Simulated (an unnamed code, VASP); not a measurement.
# MnGeO3: VASP beside the unnamed code

Wanted: the spread between two codes on one cell, functional and k mesh. The cell is taken from a series of runs on this material, whose earlier steps may have relaxed, scaled, displaced or heated it; both programs get it as it stands.

Method: plane waves, with VASP 6.6.1 beside it; HSE06, in the unnamed code.

## 1. The starting structure

It takes space group R-3 (No. 148, trigonal). Conventional cell: a = 5.015 Å, b = 5.015 Å, c = 14.324 Å, α = 90.00°, β = 90.00°, γ = 120.00°. Ge has 6 O at 1.88 to 1.94 Å nearest. Nearest to Mn lie 6 O at 2.07 to 2.34 Å. Nearest to O lie 2 Ge at 1.88 to 1.94 Å and 2 Mn at 2.07 to 2.34 Å. Farther neighbours and most contacts between anions are not listed.

## 2. The unnamed code: single point, HSE06

The unnamed code runs on its default PAW (the set named soft_2) files.

A single point takes one fixed geometry, so differences don't come from the geometry; what else differs is listed under the comparison.

input.yaml

```yaml
crystal:
  lattice:
    - [2.5074012568, 1.4476487906, 4.77467]
    - [-2.5074012568, 1.4476487906, 4.77467]
    - [0.0, -2.8952975812, 4.77467]
  atoms:
    - { symbol: Ge, position: [0.8428034832, 0.8428034832, 0.8428034832] }
    - { symbol: Ge, position: [0.1571965168, 0.1571965168, 0.1571965168] }
    - { symbol: Mn, position: [0.6351070606, 0.6351070606, 0.6351070606], spin: 4.1 }
    - { symbol: Mn, position: [0.3648929394, 0.3648929394, 0.3648929394], spin: 4.1 }
    - { symbol: O, position: [0.04387864, 0.7944639469, 0.4388951548] }
    - { symbol: O, position: [0.7944639469, 0.4388951548, 0.04387864] }
    - { symbol: O, position: [0.4388951548, 0.04387864, 0.7944639469] }
    - { symbol: O, position: [0.95612136, 0.2055360531, 0.5611048452] }
    - { symbol: O, position: [0.2055360531, 0.5611048452, 0.95612136] }
    - { symbol: O, position: [0.5611048452, 0.95612136, 0.2055360531] }
magnetization:
  spin_polarized: true
kpoints:
  mp_grid: { grid: [4, 4, 4] }
scf:
  lower_state_search: "off"
  occupations: { method: fermi_dirac, width: 0.02 }
hamiltonian:
  xc: hse06
output:
  efg:
    contact_densities: true
    quadrupole_moments_barn: { Ge: -0.196, Mn: 0.33, O: -0.02558 }
  forces: false
```

Run with:

```sh
> dft run input.yaml --threads 4 --pin off --max-ram 8192MiB --backend cpu --events-out ev --progress --plain --runs-dir out
```

Numbers of over 12 decimals in the logs are rounded to 6 here.

What it wrote:

```text
Engine: dft, aarch64-unknown-linux-gnu
Pseudopotentials: kind: paw
Pseudopotential: Ge, paw, valence charge 14, recommended cutoff 420 eV (normal), Ge.paw
Pseudopotential: Mn, paw, valence charge 15, recommended cutoff 420 eV (normal), Mn.paw
Pseudopotential: O, paw, valence charge 6, recommended cutoff 420 eV (normal), O.paw
Functional definition: HSE06
  parameter a = 0.25
  parameter omega = 0.11/bohr
  exchange = pbe_x - a*pbe_x_sr(omega) + a*exact_x_sr(omega)
  correlation = pbe_c
Crystal: 10 atoms, lattice volume = 103.988 Å³
Basis set: ecut = 420 eV, 2085 PW (Γ)
Bands: 62, of which v1, the nominal top of the filled ones, is band 47 counted from 1 (46 counted from 0)
Symmetry: 6 space group operations
Space group: R-3 (ITA 148), of the structure as read, at distance tolerance 4.7e-5 Å
Magnetic group: BNS 148.17 (UNI 1247), of the structure as read, at distance tolerance 4.7e-5 Å
k-points: 14 of 64
Non-local potential: Ge, projectors of the file, l = 0: 2, l = 1: 2, l = 2: 3, l = 3: 1
Non-local potential: Mn, projectors of the file, l = 0: 3, l = 1: 2, l = 2: 3, l = 3: 1
Non-local potential: O, projectors of the file, l = 0: 2, l = 1: 2, l = 2: 1
PAW form: soft (Blöchl's): semilocal exchange-correlation on the pseudo side does not see the compensation charge
PAW frozen core: Ge, regenerated for the run's functional, and the local potential with it (the file was generated under x = pbe(κ = 0.804, μ = 0.219515), c = pbe(β = 0.066725))
PAW frozen core: Mn, regenerated for the run's functional, and the local potential with it (the file was generated under x = pbe(κ = 0.804, μ = 0.219515), c = pbe(β = 0.066725))
PAW frozen core: O, regenerated for the run's functional, and the local potential with it (the file was generated under x = pbe(κ = 0.804, μ = 0.219515), c = pbe(β = 0.066725))
PAW one-centre angular grid: Ge, 590 points (default); XC on 64 Gauss nodes
PAW one-centre angular grid: Mn, 590 points (default); XC on 64 Gauss nodes
PAW one-centre angular grid: O, 110 points (default); XC on 96 Gauss nodes
Initial density: superposition of atomic densities (chi_scale 0.1, normalization cell, long waves kept (reshape's long-wave potential 0.10 eV rms))
Starting moments: Σ|m| = 8.2 μB on 2 of 10 sites
Initial wavefunctions: pseudopotential atomic-orbital guess
Functional: x = pbe(κ = 0.804, μ = 0.219515), c = pbe(β = 0.066725), warm-up for x = pbe(κ = 0.804, μ = 0.219515) + 0.25 (exact − pbe) at short range (hse, ω = 0.207870 Å⁻¹), c = pbe(β = 0.066725); HSE06 as pw.x's `hse` composes it (authors' and Libxc's form: `xc: wpbeh`)
SCF iter   1: F=—  HF=-19806.736798 eV  |F-HF|=—  |Δ(HF+E_count)|=         —  Δρ=3.33e-1 (↑1.25e-1 ↓3.33e-1)  dr2=2.56e2  dr2_m=1.22e1  M=3.129 μB ∫|m|=3.187 μB  β_m=0.30  ethr=1.00e-1  ⟨swp⟩=5.9  Hψ=4978  notcnv=0
preconditioner: auto → Kerker (q_TF=auto, 2.683 Å⁻¹)  [metal: Δε(μ)=0.025 eV  Ē_g=16.758 eV  σ=0.020 eV  W_gap=0.29  n_scr=34 (ndim 8)  ℏωp=32.2 eV  f_vac=0.004  D(μ)=10.48/eV (n_scr^D=138)]
spin=Collinear: Kerker preconditioning applied to the charge; magnetization (m = ρ↑ − ρ↓) channel mixes plain (no charge-response kernel on spin).
SCF iter   2: F=—  HF=-19795.478623 eV  |F-HF|=—  |Δ(HF+E_count)|=    1.13e1  Δρ=8.75e-2 (↑6.50e-2 ↓8.75e-2)  dr2=1.26e1  dr2_m=1.34e0  M=10.000 μB ∫|m|=10.004 μB  β_m=0.30  ethr=1.00e-1  ⟨swp⟩=3.9  Hψ=4019  notcnv=0  defer=2
Mixer restart at iter 2: flushing history
preconditioner: auto → none  [insulator: Δε(μ)=0.180 eV  Ē_g=18.066 eV  σ=0.020 eV  W_gap=0.96  n_scr=34 (ndim 8)  ℏωp=32.2 eV  f_vac=0.002  D(μ)=0.06/eV (n_scr^D=0)]
spin-set hold released at iteration 2 (the charge has settled, or the pull on large starting moments outlasts its swing): the magnetisation degrees of freedom join the quasi-Newton model from the next iteration; the mixer history was flushed
iter 3 solved again at ethr=1.20e-3 eV; its pass at ethr=1.34e-2 eV (dr2=1.13e0 eV) is discarded
SCF iter   3: F=—  HF=-19791.947465 eV  |F-HF|=—  |Δ(HF+E_count)|=    3.53e0  Δρ=4.03e-2 (↑3.81e-2 ↓4.03e-2)  dr2=1.13e0  dr2_m=1.04e0  M=10.000 μB ∫|m|=10.001 μB  β_m=0.35  ethr=1.20e-3  ⟨swp⟩=2.9  Hψ=8003  notcnv=0  defer=1
SCF iter   4: F=—  HF=-19792.030904 eV  |F-HF|=—  |Δ(HF+E_count)|=   8.34e-2  Δρ=2.82e-2 (↑1.90e-2 ↓2.82e-2)  dr2=2.87e-1  dr2_m=3.89e-1  M=10.000 μB ∫|m|=10.003 μB  β_m=0.46  ethr=1.20e-3  ⟨swp⟩=5.7  Hψ=4332  notcnv=0  defer=4
SCF iter   5: F=—  HF=-19792.315223 eV  |F-HF|=—  |Δ(HF+E_count)|=   2.84e-1  Δρ=9.20e-3 (↑9.20e-3 ↓5.69e-3)  dr2=3.92e-2  dr2_m=4.73e-2  M=10.000 μB ∫|m|=10.004 μB  β_m=0.50  ethr=3.06e-4  ⟨swp⟩=5.4  Hψ=4905  notcnv=0  defer=10
[...]
SCF iter   5: F=—  HF=-19794.135671 eV  |F-HF|=—  |Δ(HF+E_count)|=   6.89e-5  Δρ=3.48e-4 (↑3.48e-4 ↓2.59e-4)  dr2=1.34e-4  dr2_m=4.24e-5  M=10.000 μB ∫|m|=10.011 μB  β_m=0.60  ethr=1.68e-7  ⟨swp⟩=4.0  Hψ=4032  notcnv=0  defer=7
SCF iter   6: F=-19794.135616 eV  HF=-19794.135617 eV  |F-HF|=1.73e-6  |Δ(HF+E_count)|=   5.34e-5  Δρ=4.77e-5 (↑4.77e-5 ↓3.39e-5)  dr2=2.47e-6  dr2_m=7.32e-7  M=10.000 μB ∫|m|=10.011 μB  ethr=1.41e-7  ⟨swp⟩=3.3  Hψ=3754  notcnv=0  defer=4
SCF 2 stopped early in 6 iterations: F = -19794.135616 eV  dr2 = 2.47e-6
[...]
preconditioner: auto → none  [insulator: Δε(μ)=3.170 eV  Ē_g=21.378 eV  σ=0.020 eV  W_gap=1.00  n_scr=34 (ndim 8)  ℏωp=32.2 eV  f_vac=0.036  D(μ)=0.00/eV (n_scr^D=0)]
SCF iter   2: F=—  HF=-19794.134459 eV  |F-HF|=—  |Δ(HF+E_count)|=   6.56e-6  Δρ=7.36e-5 (↑7.36e-5 ↓2.80e-5)  dr2=3.23e-6  dr2_m=1.57e-6  M=10.000 μB ∫|m|=10.011 μB  β_m=0.52  ethr=8.10e-9  ⟨swp⟩=4.3  Hψ=4877  notcnv=0  defer=2
SCF iter   3: F=—  HF=-19794.134459 eV  |F-HF|=—  |Δ(HF+E_count)|=   9.65e-8  Δρ=1.57e-5 (↑1.57e-5 ↓1.27e-5)  dr2=5.61e-7  dr2_m=2.60e-8  M=10.000 μB ∫|m|=10.011 μB  β_m=0.50  ethr=3.42e-9  ⟨swp⟩=4.2  Hψ=4450  notcnv=0  defer=6
iter 4 solved again at ethr=3.36e-11 eV; its pass at ethr=5.66e-10 eV (dr2=3.16e-8 eV) is discarded
SCF iter   4: F=-19794.134459 eV  HF=-19794.134459 eV  |F-HF|=4.63e-9  |Δ(HF+E_count)|=   3.37e-7  Δρ=5.99e-6 (↑5.99e-6 ↓4.92e-6)  dr2=3.27e-8  dr2_m=1.56e-8  M=10.000 μB ∫|m|=10.011 μB  ethr=3.36e-11  ⟨swp⟩=3.9  Hψ=7869  notcnv=0  defer=23
SCF 3 converged in 4 iterations: F = -19794.134459 eV  dr2 = 3.27e-8
hybrid outer 2: dexx = +4.999e-6 eV, tail = 3.28e-7 eV, Δε = 4.65e-3 eV (about 1.89e-4 eV left of the loop's levels)
this state was not tested for a lower state beside it, because the functional holds exact exchange (a hybrid, or Hartree-Fock), whose exchange loop this test does not read (fock_operator); the stability check (scf.self_checks: high) cannot read this state: a pseudopotential is PAW: the check reads norm-conserving sets alone
hybrid SCF converged: 2 outer / 10 inner (+8 warm-up), last move |dexx| = 5.00e-6 eV, tail = 3.28e-7 eV
Magnetization: 10.0000 μB (52.0000 up, 42.0000 down)
Absolute magnetization: 10.0089 μB (∫|ρ↑−ρ↓|, with the PAW one-centre terms)
Spin contamination: 0.0084 ħ² per cell (⟨S²⟩ above its minimum at these occupations)
Per-site moments (μB) at R_I (Å): [(0.011222, 0.773535), (0.011222, 0.773535), (4.161211, 0.855880), (4.161211, 0.855880), (0.058393, 0.773535), (0.058393, 0.773535), (0.058393, 0.773535), (0.058393, 0.773535), (0.058393, 0.773535), (0.058393, 0.773535)]
Free energy (F): -19794.134459 eV
Frozen-core exchange: fock
Harris-Foulkes:  -19794.134459 eV  (|F-HF|=4.63e-9)
Internal energy: -19794.134459 eV  (E = F + TS)
E sigma→0 (E₀):  -19794.134459 eV
Fermi energy:    11.338033 eV
--- Per-component energies (eV) ---
  E_band       = -980.297887
  E_kinetic    = 1886.866103
  E_local      = -10444.058457  (includes V_loc(G=0)·N_el)
  E_nonlocal   = 1650.281879
  E_hartree    = 4325.692848
  E_xc         = -653.164332
  E_vxc        = -777.579202  (∫ρ·V_xc dr)
  E_exx        = -362.444943  (= α·E_x^exact, valence–valence)
  E_paw        = -7427.309709  (= ΣΔE_a)
  E_vpaw       = -1222.308722  (= ΣTr[D̂ρ^β])
  E_aug_tail   = 0.015337  (compensation charges beyond the density's cutoff)
  E_ewald      = -8768.729353
  E_core_change = -1.283833  (= ΣΔE_core)
  E_smearing   = -0.000000  (= −TS)
  E_closure    = 0.000000  (closes the sum)
  Σ components = -19794.134459   (vs F -19794.134459, Δ=0.00e0)
--- PAW observables at the nuclei: V_zz in 10²¹ V/m², potentials from the cell's mean, atoms counted from 1 ---
  atom   1  Ge V_zz =    +1.647008   η = 0.0000   by run symmetry: allowed   C_q = -7.8056 MHz
            electrostatic potential = -4323.709826 V   contact ρ = 209950.492725 e/Å³   contact ρ_s (e/Å³): all electrons +2.029568, valence +1.977612
  atom   2  Ge V_zz =    +1.647008   η = 0.0000   by run symmetry: allowed   C_q = -7.8056 MHz
            electrostatic potential = -4323.709826 V   contact ρ = 209950.492725 e/Å³   contact ρ_s (e/Å³): all electrons +2.029568, valence +1.977612
  atom   3  Mn V_zz =    +1.944756   η = 0.0000   by run symmetry: allowed   C_q = +15.5179 MHz
            electrostatic potential = -3031.418273 V   contact ρ = 87682.858450 e/Å³   contact ρ_s (e/Å³): all electrons -6.100377, valence +4.290462
  atom   4  Mn V_zz =    +1.944756   η = 0.0000   by run symmetry: allowed   C_q = +15.5179 MHz
            electrostatic potential = -3031.418273 V   contact ρ = 87682.858450 e/Å³   contact ρ_s (e/Å³): all electrons -6.100377, valence +4.290462
  atom   5  O  V_zz =    -7.221881   η = 0.6591   by run symmetry: allowed   C_q = +4.4669 MHz
            electrostatic potential = -625.631652 V   contact ρ = 2152.852018 e/Å³   contact ρ_s (e/Å³): all electrons +0.887652, valence +0.967565
  atom   6  O  V_zz =    -7.221881   η = 0.6591   by run symmetry: allowed   C_q = +4.4669 MHz
            electrostatic potential = -625.631652 V   contact ρ = 2152.852018 e/Å³   contact ρ_s (e/Å³): all electrons +0.887652, valence +0.967565
  atom   7  O  V_zz =    -7.221881   η = 0.6591   by run symmetry: allowed   C_q = +4.4669 MHz
            electrostatic potential = -625.631652 V   contact ρ = 2152.852018 e/Å³   contact ρ_s (e/Å³): all electrons +0.887652, valence +0.967565
  atom   8  O  V_zz =    -7.221881   η = 0.6591   by run symmetry: allowed   C_q = +4.4669 MHz
            electrostatic potential = -625.631652 V   contact ρ = 2152.852018 e/Å³   contact ρ_s (e/Å³): all electrons +0.887652, valence +0.967565
  atom   9  O  V_zz =    -7.221881   η = 0.6591   by run symmetry: allowed   C_q = +4.4669 MHz
            electrostatic potential = -625.631652 V   contact ρ = 2152.852018 e/Å³   contact ρ_s (e/Å³): all electrons +0.887652, valence +0.967565
  atom  10  O  V_zz =    -7.221881   η = 0.6591   by run symmetry: allowed   C_q = +4.4669 MHz
            electrostatic potential = -625.631652 V   contact ρ = 2152.852018 e/Å³   contact ρ_s (e/Å³): all electrons +0.887652, valence +0.967565
--- Band table (eV; the first three rows and the last of 28) ---
  k-point 0 ↑: bands = [... 43 lower, 7.9794, 7.9794, 8.1394, 8.1394, 8.7639, 9.4112, 9.4112, 9.6536, ... 3 higher]
  k-point 1 ↑: bands = [... 43 lower, 7.6510, 7.8631, 8.0594, 8.2546, 8.5866, 9.1910, 9.3132, 9.5170, ... 3 higher]
  k-point 2 ↑: bands = [... 43 lower, 7.5306, 7.8126, 7.9331, 8.2642, 8.5121, 9.0525, 9.3067, 9.5671, ... 3 higher]
  k-point 13 ↓: bands = [... 43 lower, 15.6483, 15.6878, 15.6878, 16.1894, 16.1894, 16.4444, 16.7321, 16.7321, ... 3 higher]
  guard bands above this table: 8 of the run's 62 bands. The solve was not asked for them (output.publish_guard_bands: true or output.eigenvalues: true publishes all)
```

It took 56 s on 4 threads of Arm Neoverse V1, shared host; peak memory 2.2 GiB.

In the SCF lines HF is the Harris–Foulkes energy and dr2 the Hartree energy of the density residual, in eV; the loop may stop once dr2 is under the threshold and the program's other checks hold. Hψ counts applications of the Hamiltonian.

[end of part 1 of 2]

[Lines on the potential files, build, host, timing and source positions are cut from VASP's logs without a mark.]

[Logs are printed without paths, hosts, clocks, repeated set-up lines and the standing remarks that a program may print on its own settings, such as how far it seeks lower states.]

[Hosts, paths, dates, database ids (printed as entryN), source tags and the programs' standing remarks are cut or masked in the printed files.]

[VASP runs that did not converge can be left out without a line of their own.]
